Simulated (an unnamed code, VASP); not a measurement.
# Cross-check of ZrS2 between VASP and the unnamed code

Aim: how closely do two programs agree when they are given the same cell, functional and k mesh?

Method: plane waves, with VASP 6.6.1 beside it; single point at PBEsol, in the unnamed code.

**1. Starting point**

It takes space group P-3m1 (No. 164, trigonal). The conventional cell has a = 3.691 Å, b = 3.691 Å, c = 6.041 Å, α = 90.00°, β = 90.00°, γ = 120.00°. Nearest to Zr lie 6 S at 2.57 Å. Nearest to S lie 3 Zr at 2.57 Å. Farther neighbours and most contacts between anions are not listed.

**2. The unnamed code: single point, PBEsol**

The unnamed code runs on its default PAW (the set named soft_2) files.

A single point gives forces, pressure and levels at one fixed geometry, so differences don't come from the geometry; what else differs is listed under the comparison.

Contents of input.yaml:

```yaml
crystal:
  lattice:
    - [3.6913825498, 0.0, 0.0]
    - [-1.8456912749, 3.1968310632, 0.0]
    - [0.0, 0.0, 6.04107701]
  atoms:
    - { symbol: Zr, position: [0.0, 0.0, 0.0] }
    - { symbol: S, position: [0.3333333333, 0.6666666667, 0.23790997] }
    - { symbol: S, position: [0.6666666667, 0.3333333333, 0.76209003] }
hamiltonian:
  xc: pbesol
  pseudopotentials: { kind: paw }
kpoints:
  mp_grid: { grid: [10, 10, 6] }
scf:
  occupations: { method: gaussian, width: 0.05 }
  n_extra_bands: 4
output:
  forces: true
  stress: true
  eigenvalues: true
```

Started as:

```
$ dft run input.yaml --threads 2 --pin off --max-ram 4608MiB --backend cpu --events-out ev --progress --plain --runs-dir out
```

Numbers of over 12 decimals in the logs are rounded to 6 here.

Log:

```text
scf.n_extra_bands = 4 over 12 filled bands (N_el = 24.0): the run solves 16 bands
Engine: dft, aarch64-unknown-linux-gnu
Pseudopotentials: kind: paw
Pseudopotential: Zr, paw, valence charge 12, recommended cutoff 420 eV (normal), Zr.paw
Pseudopotential: S, paw, valence charge 6, recommended cutoff 420 eV (normal), S.paw
Functional definition: PBEsol
  exchange = pbesol_x
  correlation = pbesol_c
Crystal: 3 atoms, lattice volume = 71.289 Å³
Basis set: ecut = 420 eV, 1389 PW (Γ), exchange–correlation on 50×50×90 points (8 copies of the dense FFT grid, shifted against one another)
Bands: 16, of which v1, the nominal top of the filled ones, is band 12 counted from 1 (11 counted from 0)
Symmetry: 12 space group operations
Space group: P-3m1 (ITA 164), of the structure as read, at distance tolerance 4.1e-5 Å
k-points: 72 of 600
Non-local potential: Zr, projectors of the file, l = 0: 3, l = 1: 2, l = 2: 2, l = 3: 2
Non-local potential: S, projectors of the file, l = 0: 2, l = 1: 2, l = 2: 2
PAW form: soft (Blöchl's): semilocal exchange-correlation on the pseudo side does not see the compensation charge
PAW frozen core: Zr, regenerated for the run's functional, and the local potential with it (the file was generated under x = pbe(κ = 0.804, μ = 0.219515), c = pbe(β = 0.066725))
PAW frozen core: S, regenerated for the run's functional, and the local potential with it (the file was generated under x = pbe(κ = 0.804, μ = 0.219515), c = pbe(β = 0.066725))
PAW one-centre angular grid: Zr, 590 points (default); XC on 64 Gauss nodes
PAW one-centre angular grid: S, 110 points (default); XC on 64 Gauss nodes
Initial density: superposition of atomic densities (neutral atoms: chi_scale 0, normalization atom), corrected by the library's trained network
Initial wavefunctions: pseudopotential atomic-orbital guess
Functional: x = pbesol(κ = 0.804, μ = 0.123457), c = pbesol(β = 0.046)
SCF iter   1: F=—  HF=-5903.139271 eV  |F-HF|=—  |Δ(HF+E_count)|=         —  Δρ=5.24e-3  dr2=4.39e-2  ethr=1.77e-3  ⟨swp⟩=5.6  Hψ=6347  notcnv=0
preconditioner: auto → Resta (q_TF=auto, 2.276 Å⁻¹)  ε∞=6.3  [insulator: Δε(μ)=0.874 eV  Ē_g=7.631 eV  σ=0.050 eV  W_gap=1.00  n_scr=22 (ndim 8)  ℏωp=17.6 eV  f_vac=0.029  D(μ)=0.00/eV (n_scr^D=0)  ε∞_Penn≈6.3]
SCF iter   2: F=—  HF=-5903.130849 eV  |F-HF|=—  |Δ(HF+E_count)|=   8.42e-3  Δρ=1.62e-3  dr2=1.80e-3  ethr=1.83e-4  ⟨swp⟩=2.0  Hψ=1881  notcnv=0
SCF iter   3: F=—  HF=-5903.130765 eV  |F-HF|=—  |Δ(HF+E_count)|=   8.36e-5  Δρ=8.40e-4  dr2=5.09e-4  ethr=7.50e-6  ⟨swp⟩=2.0  Hψ=1630  notcnv=0
SCF iter   4: F=—  HF=-5903.130813 eV  |F-HF|=—  |Δ(HF+E_count)|=   4.77e-5  Δρ=1.30e-4  dr2=1.11e-5  ethr=2.12e-6  ⟨swp⟩=2.8  Hψ=2149  notcnv=0
SCF iter   5: F=—  HF=-5903.130822 eV  |F-HF|=—  |Δ(HF+E_count)|=   8.90e-6  Δρ=3.06e-5  dr2=1.01e-6  ethr=4.64e-8  ⟨swp⟩=2.1  Hψ=1595  notcnv=0
SCF iter   6: F=-5903.130823 eV  HF=-5903.130823 eV  |F-HF|=7.33e-8  |Δ(HF+E_count)|=   1.58e-6  Δρ=8.00e-6  dr2=8.17e-8  ethr=4.17e-10  ⟨swp⟩=6.0  Hψ=5653  notcnv=0
SCF 1 converged in 6 iterations: F = -5903.130823 eV  dr2 = 8.17e-8
  greatest PAW one-centre occupation: 0.996 electrons in one spin orbital (limit 2), on the Zr atom at site 0 (counted from 0), in its partial waves of l = 0
SCF converged after 6 iterations
Free energy (F): -5903.130823 eV
Harris-Foulkes:  -5903.130823 eV  (|F-HF|=7.33e-8)
Internal energy: -5903.130823 eV  (E = F + TS)
E sigma→0 (E₀):  -5903.130823 eV
Fermi energy:    6.841898 eV
--- Per-component energies (eV) ---
  E_band       = -180.315559
  E_kinetic    = 544.843821
  E_local      = -1386.068266  (includes V_loc(G=0)·N_el)
  E_nonlocal   = 136.558768
  E_hartree    = 489.962322
  E_xc         = -352.800391
  E_vxc        = -365.103170  (∫ρ·V_xc dr)
  E_paw        = -4067.633444  (= ΣΔE_a)
  E_vpaw       = -90.478974  (= ΣTr[D̂ρ^β])
  E_aug_tail   = 0.000026  (compensation charges beyond the density's cutoff)
  E_ewald      = -1268.283280
  E_core_change = 0.289619  (= ΣΔE_core)
  E_smearing   = -0.000000  (= −TS)
  E_closure    = -0.000000  (closes the sum)
  Σ components = -5903.130823   (vs F -5903.130823, Δ=0.00e0)
--- Forces (eV/Å), atoms counted from 1 ---
  atom   1  Zr     0.00000000    -0.00000000     0.00000000
  atom   2  S     -0.00000000    -0.00000000    -0.15032027
  atom   3  S     -0.00000000     0.00000000     0.15032027
  max |Σ_I F_I| component: 2.78e-17 eV/Å
--- Stress (GPa, compression-positive) ---
       -3.133747       0.000000       0.000000
        0.000000      -3.133747       0.000000
        0.000000       0.000000      -1.327147
  P = ⅓ Tr σ = -2.5315 GPa (-25.315 kbar)
--- Band table (eV; the first three rows and the last of 72) ---
  k-point 0: bands = [... 8 lower, 3.5763, 6.2772, 6.2772, 6.3099, 7.8944, 7.8944, 8.7354, 11.3551]
  k-point 1: bands = [... 8 lower, 3.5830, 5.9276, 6.2521, 6.2521, 7.8878, 7.8878, 8.8602, 11.4255]
  k-point 2: bands = [... 8 lower, 3.5968, 5.1810, 6.2028, 6.2028, 7.8744, 7.8744, 9.0077, 11.5726]
  k-point 71: bands = [... 8 lower, 3.5131, 4.3067, 4.6292, 4.7983, 8.5434, 9.0793, 9.4657, 11.5079]
```

The job ended after 2.1 s (2 threads of Arm Neoverse V2, shared host; peak memory 0.37 GiB; 4.1 s of CPU time).

The run ends at a pressure of -2.53 GPa, with forces up to 0.15 eV/Å.

**3. VASP: single point, PBEsol**

The same cell, functional, mesh and smearing now go to VASP, with its own data sets and cutoff.

Lines of VASP's logs that name or quote its potential files are left out.

Contents of INCAR:

```
SYSTEM = ZrS2
PREC = Accurate
ENCUT = 400
EDIFF = 1E-05
NELM = 100
ISMEAR = 0
SIGMA = 0.05
LREAL = .FALSE.
ALGO = Normal
GGA = PS
NBANDS = 18
LORBIT = 11
LWAVE = .FALSE.
LCHARG = .FALSE.
KPAR = 2
```

Contents of POSCAR:

```
ZrS2
1.0
    3.6913825498      0.0000000000      0.0000000000
   -1.8456912749      3.1968310632      0.0000000000
    0.0000000000      0.0000000000      6.0410770100
Zr S
1 2
Direct
    0.0000000000      0.0000000000      0.0000000000
    0.3333333333      0.6666666667      0.2379099700
    0.6666666667      0.3333333333      0.7620900300
```

Contents of KPOINTS:

```
Automatic mesh
0
Gamma
10 10 6
0 0 0
```

The projector-augmented-wave data sets are Zr_sv and S (PBE family, release 64).

Started as:

```
$ mpirun -np 2 vasp_std
```

Log:

```text
[banner, memory and clock lines left out]
running    2 mpi-ranks, on    1 nodes
 distrk:  each k-point on    1 cores,    2 groups
 distr:  one band on    1 cores,    1 groups

 POSCAR found type information on POSCAR ZrS
 POSCAR found :  2 types and       3 ions
|                                                                             |
|               ----> ADVICE to this user running VASP <----                  |
|                                                                             |
|     You enforced a specific xc type in the INCAR file but a different       |
|     [... a line on the potential file left out ...]
|     I HOPE YOU KNOW WHAT YOU ARE DOING!                                     |
|                                                                             |

 LDA part: xc-table for (Slater+PW92), standard interpolation
 POSCAR, INCAR and KPOINTS ok, starting setup
 FFT: planning ... GRIDC
 FFT: planning ... GRID_SOFT
 FFT: planning ... GRID
 WAVECAR not read
 entering main loop
       N       E                     dE             d eps       ncg     rms          rms(c)
DAV:   1     0.144561648993E+03    0.14456E+03   -0.10444E+04  2592   0.101E+03
DAV:   2    -0.162524189276E+02   -0.16081E+03   -0.15751E+03  3368   0.260E+02
DAV:   3    -0.244455366299E+02   -0.81931E+01   -0.81582E+01  4316   0.548E+01
DAV:   4    -0.246073959108E+02   -0.16186E+00   -0.16173E+00  3746   0.700E+00
DAV:   5    -0.246118239461E+02   -0.44280E-02   -0.44274E-02  4004   0.933E-01    0.160E+01
DAV:   6    -0.226116429984E+02    0.20002E+01   -0.62460E+00  2926   0.143E+01    0.750E+00
DAV:   7    -0.225371175531E+02    0.74525E-01   -0.55886E-01  3920   0.414E+00    0.348E+00
DAV:   8    -0.225334343252E+02    0.36832E-02   -0.78160E-02  3276   0.172E+00    0.580E-01
DAV:   9    -0.225330862881E+02    0.34804E-03   -0.97323E-03  3322   0.624E-01    0.453E-01
DAV:  10    -0.225332338671E+02   -0.14758E-03   -0.20038E-03  3324   0.316E-01    0.181E-01
DAV:  11    -0.225331790366E+02    0.54830E-04   -0.19096E-04  3224   0.879E-02    0.485E-02
DAV:  12    -0.225331981393E+02   -0.19103E-04   -0.70233E-05  2980   0.460E-02    0.320E-02
DAV:  13    -0.225331961905E+02    0.19488E-05   -0.34926E-06  1702   0.103E-02
   1 F= -.22533196E+02 E0= -.22533196E+02  d E =-.424565E-29
```

OUTCAR, selected parts (step 3):

```text
ion  position               nearest neighbor table
   1  0.000  0.000  0.000-   2 2.57   3 2.57   2 2.57   3 2.57   3 2.57   2 2.57
   2  0.333  0.667  0.238-   1 2.57   1 2.57   1 2.57
   3  0.667  0.333  0.762-   1 2.57   1 2.57   1 2.57

  LATTYP: Found a hexagonal cell.
 ALAT       =     3.6913825498
 C/A-ratio  =     1.6365350728

 Subroutine GETGRP returns: Found 12 space group operations
 (whereof 12 operations were pure point group operations)

The static configuration has the point symmetry D_3d.

 Found     72 irreducible k-points:

   k-points           NKPTS =     72   k-points in BZ     NKDIM =     72   number of bands    NBANDS=     18

   dimension x,y,z NGX =    24 NGY =   24 NGZ =   40
   dimension x,y,z NGXF=    48 NGYF=   48 NGZF=   80

   ENCUT  =  400.0 eV  29.40 Ry    5.42 a.u.   6.02  6.02  9.85*2*pi/ulx,y,z

   NELECT =      24.0000    total number of electrons

 k-points in reciprocal lattice and weights: Automatic mesh
   0.00000000  0.00000000  0.00000000       0.002
   0.10000000  0.00000000  0.00000000       0.010
   0.20000000  0.00000000  0.00000000       0.010
   0.30000000  0.00000000  0.00000000       0.010
   0.40000000  0.00000000  0.00000000       0.010
   0.50000000  0.00000000  0.00000000       0.005
   0.10000000  0.10000000  0.00000000       0.010
   0.20000000  0.10000000  0.00000000       0.020
   0.30000000  0.10000000  0.00000000       0.020
[...]
0.40000000  0.20000000  0.50000000       0.010
   0.30000000  0.30000000  0.50000000       0.010

 average (electrostatic) potential at core
       1 -79.5927       2 -86.3653       3 -86.3653

 E-fermi :   4.4332

 k-point     1 :       0.0000    0.0000    0.0000
  band No.  band energies     occupation
    ...
      8       1.2689      2.00000
      9       1.2689      2.00000
     10       3.9679      2.00000
     11       3.9679      2.00000
     12       3.9981      2.00000
     13       5.5870      0.00000
     14       5.5870      0.00000
     15       6.4234      0.00000
     16       9.0585      0.00000
     17       9.0585      0.00000
    ...

 k-point     2 :       0.1000    0.0000    0.0000
  band No.  band energies     occupation
    ...
      8       1.1610      2.00000
      9       1.3328      2.00000
     10       3.3110      2.00000
     11       3.6832      2.00000
     12       4.0476      2.00000
     13       5.6812      0.00000
     14       5.9210      0.00000
     15       6.5335      0.00000
     16       8.6935      0.00000
     17       9.0171      0.00000
    ...

 k-point     3 :       0.2000    0.0000    0.0000
  band No.  band energies     occupation
    ...
      8       0.9943      2.00000
      9       1.4818      2.00000
     10       2.1386      2.00000
     11       3.2315      2.00000
     12       3.9081      2.00000
     13       5.5845      0.00000
     14       6.4801      0.00000
     15       6.8414      0.00000
     16       8.6669      0.00000
     17       9.0402      0.00000
    ...

  Total       -1.3931435     -1.3931435     -0.5862681      0.0000000     -0.0000000      0.0000000
  in kB      -31.3100177    -31.3100177    -13.1760055      0.0000000     -0.0000000      0.0000000
  external PRESSURE =     -25.2653469 kB  Pullay stress =       0.0000000 kB

  energy-cutoff  :      400.00
  volume of cell :       71.29
      direct lattice vectors                 reciprocal lattice vectors
     3.691382550  0.000000000  0.000000000     0.270901210  0.156404887  0.000000000
    -1.845691275  3.196831063  0.000000000     0.000000000  0.312809773  0.000000000
     0.000000000  0.000000000  6.041077010     0.000000000  0.000000000  0.165533397

 POSITION                                       TOTAL-FORCE (eV/Angst)
 -----------------------------------------------------------------------------------
      0.00000      0.00000      0.00000        -0.000000      0.000000      0.000000
     -0.00000      2.13122      1.43723         0.000000      0.000000     -0.132258
      1.84569      1.06561      4.60384         0.000000      0.000000      0.132258
 -----------------------------------------------------------------------------------
    total drift:                               -0.000000      0.000000      0.000000

  FREE ENERGIE OF THE ION-ELECTRON SYSTEM (eV)
  ---------------------------------------------------
  free  energy   TOTEN  =       -22.5331961905 eV

  energy  without entropy=      -22.5331961905  energy(sigma->0) =      -22.53319619

 total charge
# of ion       s       p       d       tot
------------------------------------------
    1        2.173   6.018   1.440   9.631
    2        1.338   2.386   0.000   3.725
    3        1.338   2.386   0.000   3.725
--------------------------------------------------
tot          4.850  10.791   1.440  17.081

[... 3 further parts left out ...]
```

The run ends at a pressure of -2.53 GPa, with forces up to 0.13 eV/Å.

**4. Side by side**

Known differences besides the PAW data sets themselves: the cutoff is 420 eV in the unnamed code and 400 eV in VASP; the unnamed code makes its cores anew for this functional, VASP keeps those of its PBE data sets; VASP leaves aspherical gradient terms in its spheres out (LASPH is not set), the unnamed code keeps them. Total energies have different zeros and are not compared.

Both answers:

| quantity | unnamed code | VASP | difference |
| --- | --- | --- | --- |
| pressure (GPa) | -2.53 | -2.53 | -0.01 |
| gap on the k mesh (eV) | 0.961 | 0.962 | -0.001 |

Forces (eV/Å; atoms numbered as in POSCAR):

| atom | unnamed code x, y, z | VASP x, y, z |
| --- | --- | --- |
| Zr1 | 0.000, 0.000, 0.000 | 0.000, 0.000, 0.000 |
| S2 | 0.000, 0.000, -0.150 | 0.000, 0.000, -0.132 |
| S3 | 0.000, 0.000, 0.150 | 0.000, 0.000, 0.132 |

The forces differ by 8.5 meV/Å r.m.s., which is 13.6 % of the r.m.s. force of 0.06 eV/Å (both taken over all components). The unnamed code's pressure holds a Pulay correction of 0.01 GPa; VASP's holds none.

**5. Further runs**

An all-electron run, which needs no data sets, serves as referee.

| run | r.m.s. force difference (meV/Å) |
| --- | --- |
| as above | 8.5 |
| unnamed code's all-electron LAPW method | 7.7 |

The further unnamed-code run took 18 s on 2 threads of Arm Neoverse V2, shared host.

**6. Outcome**

- r.m.s. force difference (single point, PBEsol): 8.5 meV/Å

The r.m.s. force difference is 8.5 meV/Å (single point, PBEsol), within the 12 meV/Å picked in this series as the mark of a large difference. For single point, PBEsol: no further run halves the r.m.s. force difference; only the unnamed code's side was varied. The all-electron run, which needs no data set, lies 7.7 meV/Å from VASP, against 8.5 for the unnamed code's PAW result. 1 further run on this material is not shown. Differences of this kind measure data sets and numerical settings, not the functional's error against experiment.

[Lines on the potential files, build, host, timing and source positions are cut from VASP's logs without a mark.]

[Logs are printed without paths, hosts, clocks, repeated set-up lines and the standing remarks that a program may print on its own settings, such as how far it seeks lower states.]

[Hosts, paths, dates, database ids (printed as entryN), source tags and the programs' standing remarks are cut or masked in the printed files.]
